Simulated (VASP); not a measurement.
# Core-hole spectrum of CdCl2

What does the core hole do to the absorption edge in CdCl2? The cell has space group R-3m. The start is a cell from a database of measured crystal structures.

Calculated with VASP 6.6.1; LDA; plane waves and PAW (Cl, Cd, Cl), in the first sound run; inputs show where later runs differ.

The database entry behind the starting cell has ideal inner coordinates that were not refined, so it need not match the best structure at ambient conditions.

**1. The starting structure**

It takes space group R-3m (No. 166, trigonal). The conventional cell has a = 3.850 Å, b = 3.850 Å, c = 17.460 Å, α = 90.00°, β = 90.00°, γ = 120.00°. Nearest to Cl lie 3 Cd at 2.66 Å. Cd has 6 Cl at 2.66 Å nearest. Farther neighbours and most contacts between anions are not listed.

Structure file:

```cif
data_structure
_symmetry_space_group_name_H-M 'P 1'
_symmetry_Int_Tables_number 1
_cell_length_a 6.2300
_cell_length_b 6.6684
_cell_length_c 6.6684
_cell_angle_alpha 60.000
_cell_angle_beta 100.276
_cell_angle_gamma 79.724
_cell_volume 224.13
loop_
_atom_site_label
_atom_site_type_symbol
_atom_site_fract_x
_atom_site_fract_y
_atom_site_fract_z
_atom_site_occupancy
Cl1 Cl 0.75000 0.75000 0.25000 1
Cd2 Cd 0.00000 0.00000 0.00000 1
Cd3 Cd 0.00000 0.33333 0.33333 1
Cd4 Cd 0.00000 0.66667 0.66667 1
Cl5 Cl 0.75000 0.08333 0.58333 1
Cl6 Cl 0.75000 0.41667 0.91667 1
Cl7 Cl 0.25000 0.25000 0.75000 1
Cl8 Cl 0.25000 0.58333 0.08333 1
Cl9 Cl 0.25000 0.91667 0.41667 1
```

**2. Supercell without a hole**

The cell without a hole gives, with ICORELEVEL = 1, the Kohn-Sham core levels of the initial state. It is a supercell, which puts a hole 6.2 Å from its nearest image.

INCAR

```
SYSTEM = CdCl2
PREC = Accurate
ENCUT = 400
EDIFF = 1E-05
NELM = 100
ISMEAR = 0
SIGMA = 0.05
LREAL = .FALSE.
ALGO = Normal
GGA = CA
NBANDS = 48
LWAVE = .FALSE.
LCHARG = .FALSE.
KPAR = 8
ICORELEVEL = 1
```

POSCAR

```
CdCl2
1.0
    0.0000000000      2.2227985364     -5.8200000000
    5.7750000000      3.3341978046      0.0000000000
    5.7750000000     -3.3341978046      0.0000000000
Cl Cd Cl
1 3 5
Direct
    0.7500000000      0.7500000000      0.2500000000
    0.0000000000      0.0000000000      0.0000000000
    0.0000000000      0.3333333333      0.3333333333
    0.0000000000      0.6666666667      0.6666666667
    0.7500000000      0.0833333333      0.5833333333
    0.7500000000      0.4166666667      0.9166666667
    0.2500000000      0.2500000000      0.7500000000
    0.2500000000      0.5833333333      0.0833333333
    0.2500000000      0.9166666667      0.4166666667
```

KPOINTS

```
Automatic mesh
0
Gamma
4 4 4
0 0 0
```

Potentials, in the order of the species: Cl, Cd and Cl (PBE family, release 64).

Started as:

```bash
mpirun -np 8 vasp_std
```

Output:

```text
[banner, memory and clock lines left out]
running    8 mpi-ranks, on    1 nodes
 distrk:  each k-point on    1 cores,    8 groups
 distr:  one band on    1 cores,    1 groups

 POSCAR found type information on POSCAR ClCdCl
 POSCAR found :  3 types and       9 ions
|                                                                             |
|           W    W    AA    RRRRR   N    N  II  N    N   GGGG   !!!           |
|           W    W   A  A   R    R  NN   N  II  NN   N  G    G  !!!           |
|           W    W  A    A  R    R  N N  N  II  N N  N  G       !!!           |
|           W WW W  AAAAAA  RRRRR   N  N N  II  N  N N  G  GGG   !            |
|           WW  WW  A    A  R   R   N   NN  II  N   NN  G    G                |
|           W    W  A    A  R    R  N    N  II  N    N   GGGG   !!!           |
|                                                                             |
|     For optimal performance we recommend to set                             |
|       NCORE = 2 up to number-of-cores-per-socket                            |
|     NCORE specifies how many cores store one orbital (NPAR=cpu/NCORE).      |
|     This setting can greatly improve the performance of VASP for DFT.       |
|     The default, NCORE=1 might be grossly inefficient on modern             |
|     multi-core architectures or massively parallel machines. Do your        |
|     Unfortunately you need to use the default for GW and RPA                |
|     calculations (for HF NCORE is supported but not extensively tested      |
|     yet).                                                                   |
|                                                                             |

|                                                                             |
|               ----> ADVICE to this user running VASP <----                  |
|                                                                             |
|     You enforced a specific xc type in the INCAR file but a different       |
|     [... a line on the potential file left out ...]
|     I HOPE YOU KNOW WHAT YOU ARE DOING!                                     |
|                                                                             |

 LDA part: xc-table for (Slater(with rela. corr.)+CA(PZ))
 , standard interpolation
 POSCAR, INCAR and KPOINTS ok, starting setup
 FFT: planning ... GRIDC
 FFT: planning ... GRID_SOFT
 FFT: planning ... GRID
 WAVECAR not read
 entering main loop
       N       E                     dE             d eps       ncg     rms          rms(c)
DAV:   1     0.528182814083E+03    0.52818E+03   -0.32725E+04  2320   0.120E+03
DAV:   2     0.111432717532E+02   -0.51704E+03   -0.50211E+03  2752   0.318E+02
DAV:   3    -0.289871594571E+02   -0.40130E+02   -0.39856E+02  2680   0.897E+01
DAV:   4    -0.296303919673E+02   -0.64323E+00   -0.64230E+00  2704   0.120E+01
DAV:   5    -0.296442313703E+02   -0.13839E-01   -0.13838E-01  2784   0.171E+00    0.133E+01
DAV:   6    -0.279658158252E+02    0.16784E+01   -0.34173E+00  3104   0.184E+01    0.111E+01
DAV:   7    -0.278781839981E+02    0.87632E-01   -0.11559E+00  2680   0.519E+00    0.546E+00
DAV:   8    -0.278653862920E+02    0.12798E-01   -0.29126E-01  2680   0.408E+00    0.789E-01
DAV:   9    -0.278540436467E+02    0.11343E-01   -0.36977E-02  2752   0.179E+00    0.351E-01
DAV:  10    -0.278543414745E+02   -0.29783E-03   -0.40545E-03  2616   0.281E-01    0.162E-01
DAV:  11    -0.278543676195E+02   -0.26145E-04   -0.97399E-05  2768   0.494E-02    0.480E-02
DAV:  12    -0.278543745805E+02   -0.69610E-05   -0.15430E-05  1768   0.273E-02
   1 F= -.27854375E+02 E0= -.27854375E+02  d E =-.708092E-13
```

Wall time 19 s (8 MPI ranks of Intel Xeon 6975P-C (Granite Rapids), shared host); peak memory 2.5 GiB.

Lines that name or quote the potential files are left out of all logs, and their timing lines are given in words.

OUTCAR, selected parts (step 2):

```text
ion  position               nearest neighbor table
   1  0.750  0.750  0.250-   2 2.66   3 2.66   4 2.66
   2  0.000  0.000  0.000-   1 2.66   7 2.66   6 2.66   5 2.66   8 2.66   9 2.66
   3  0.000  0.333  0.333-   6 2.66   9 2.66   8 2.66   5 2.66   1 2.66   7 2.66
   4  0.000  0.667  0.667-   5 2.66   8 2.66   6 2.66   9 2.66   1 2.66   7 2.66
   5  0.750  0.083  0.583-   4 2.66   3 2.66   2 2.66
   6  0.750  0.417  0.917-   3 2.66   4 2.66   2 2.66
   7  0.250  0.250  0.750-   2 2.66   3 2.66   4 2.66
   8  0.250  0.583  0.083-   4 2.66   3 2.66   2 2.66
   9  0.250  0.917  0.417-   3 2.66   4 2.66   2 2.66

  LATTYP: Found a base centered monoclinic cell.
 ALAT       =     6.6683956092
 B/A-ratio  =     1.7320508076
 C/A-ratio  =     0.9342617201
 COS(beta)  =    -0.3567879601

 Subroutine GETGRP returns: Found  2 space group operations
 (whereof  2 operations were pure point group operations)

The static configuration has the point symmetry C_1h.

 Found     24 irreducible k-points:

   k-points           NKPTS =     24   k-points in BZ     NKDIM =     24   number of bands    NBANDS=     48

   dimension x,y,z NGX =    42 NGY =   48 NGZ =   48
   dimension x,y,z NGXF=    84 NGYF=   96 NGZF=   96

   ENCUT  =  400.0 eV  29.40 Ry    5.42 a.u.  10.16 10.87 10.87*2*pi/ulx,y,z

   NELECT =      78.0000    total number of electrons

 k-points in reciprocal lattice and weights: Automatic mesh
   0.00000000  0.00000000  0.00000000       0.016
   0.25000000  0.00000000  0.00000000       0.031
   0.50000000  0.00000000  0.00000000       0.016
  -0.00000000  0.25000000 -0.00000000       0.062
   0.25000000  0.25000000 -0.00000000       0.062
   0.50000000  0.25000000 -0.00000000       0.062
  -0.25000000  0.25000000 -0.00000000       0.062
  -0.00000000  0.50000000 -0.00000000       0.031
   0.25000000  0.50000000 -0.00000000       0.062
[...]
0.25000000  0.50000000  0.50000000       0.031
   0.50000000  0.50000000  0.50000000       0.016

 the core state eigenenergies are
   1-  1s  -2743.0985  2s   -244.7658  2p   -183.6763
   2-  1s -26514.8406  2s  -3931.9343  2p  -3527.1953  3s   -728.7488  3p   -596.0379
       3d   -388.4915  4s   -100.8194  4p    -61.8676
   3-  1s -26514.8406  2s  -3931.9344  2p  -3527.1953  3s   -728.7488  3p   -596.0379
       3d   -388.4915  4s   -100.8195  4p    -61.8676
   4-  1s -26514.8406  2s  -3931.9344  2p  -3527.1953  3s   -728.7488  3p   -596.0379
       3d   -388.4915  4s   -100.8195  4p    -61.8676
   5-  1s  -2743.0985  2s   -244.7658  2p   -183.6763
   6-  1s  -2743.0985  2s   -244.7658  2p   -183.6763
   7-  1s  -2743.0985  2s   -244.7659  2p   -183.6763
   8-  1s  -2743.0985  2s   -244.7659  2p   -183.6763
   9-  1s  -2743.0985  2s   -244.7659  2p   -183.6763

 E-fermi :  -0.2615

 k-point     1 :       0.0000    0.0000    0.0000
  band No.  band energies     occupation
    ...
     35      -0.8515      2.00000
     36      -0.8515      2.00000
     37      -0.7359      2.00000
     38      -0.7359      2.00000
     39      -0.7109      2.00000
     40       2.5860      0.00000
     41       4.4834      0.00000
     42       4.4834      0.00000
     43       5.3342      0.00000
     44       7.3376      0.00000
    ...

 k-point     2 :       0.2500    0.0000    0.0000
  band No.  band energies     occupation
    ...
     35      -1.0537      2.00000
     36      -0.8699      2.00000
     37      -0.8699      2.00000
     38      -0.6603      2.00000
     39      -0.6603      2.00000
     40       3.1898      0.00000
     41       4.4839      0.00000
     42       4.4839      0.00000
     43       5.3753      0.00000
     44       7.3393      0.00000
    ...

 k-point     3 :       0.5000    0.0000    0.0000
  band No.  band energies     occupation
    ...
     35      -1.0239      2.00000
     36      -0.8943      2.00000
     37      -0.8943      2.00000
     38      -0.6024      2.00000
     39      -0.6024      2.00000
     40       3.7964      0.00000
     41       4.4844      0.00000
     42       4.4844      0.00000
     43       5.3596      0.00000
     44       7.3409      0.00000
    ...

  Total       -4.8981475     -4.8991757     -4.4785410      0.0000000      0.0002642      0.0000000
  in kB      -35.0143531    -35.0217035    -32.0148010      0.0000000      0.0018885      0.0000000
  external PRESSURE =     -34.0169525 kB  Pullay stress =       0.0000000 kB

  energy-cutoff  :      400.00
  volume of cell :      224.13
      direct lattice vectors                 reciprocal lattice vectors
     0.000000000  2.222798536 -5.820000000     0.000000000  0.000000000 -0.171821306
     5.775000000  3.334197805  0.000000000     0.086580087  0.149961109  0.057273769
     5.775000000 -3.334197805  0.000000000     0.086580087 -0.149961109 -0.057273769

 POSITION                                       TOTAL-FORCE (eV/Angst)
 -----------------------------------------------------------------------------------
      5.77500      3.33420     -4.36500         0.000000     -0.000008     -0.399296
      0.00000      0.00000      0.00000         0.000000     -0.000004      0.000005
      3.85000      0.00000      0.00000         0.000002     -0.000001      0.000007
      7.70000      0.00000      0.00000        -0.000002     -0.000001      0.000007
      3.85000      0.00000     -4.36500        -0.000019     -0.000018     -0.399300
      7.70000      0.00000     -4.36500         0.000019     -0.000018     -0.399300
      5.77500     -1.11140     -1.45500         0.000000     -0.000006      0.399298
      3.85000      2.22280     -1.45500        -0.000013      0.000027      0.399290
      7.70000      2.22280     -1.45500         0.000013      0.000027      0.399290
 -----------------------------------------------------------------------------------
    total drift:                                0.000000      0.000022     -0.000037

  FREE ENERGIE OF THE ION-ELECTRON SYSTEM (eV)
  ---------------------------------------------------
  free  energy   TOTEN  =       -27.8543745805 eV

  energy  without entropy=      -27.8543745805  energy(sigma->0) =      -27.85437458

[... 3 further parts left out ...]
```

These are scalar-relativistic Kohn-Sham levels of the ground state, with no core hole, so they are not binding energies. The PAW data sets were made with PBE, though LDA sets exist; this is a small mismatch.

Numbers from this step:

```
free energy (TOTEN) : -27.85 eV
Fermi energy        : -0.2615 eV
pressure            : -3.402 GPa
```

The two shallowest core shells; atoms whose shallowest level rounds to another's at 0.01 eV are left out. Core levels, by row:

| atom | shell | level below the valence-band top (eV) |
| --- | --- | --- |
| Cl1 | 2s | 244.3 |
| Cl1 | 2p | 183.2 |
| Cd2 | 4s | 100.3 |
| Cd2 | 4p | 61.36 |

(Part 1 of 2 ends here.)

[Lines on the potential files, build, host, timing and source positions are cut from VASP's logs without a mark.]

[Logs are printed without paths, hosts, clocks, repeated set-up lines and the standing remarks that a program may print on its own settings, such as how far it seeks lower states.]

[Hosts, paths, dates, database ids (printed as entryN), source tags and the programs' standing remarks are cut or masked in the printed files.]
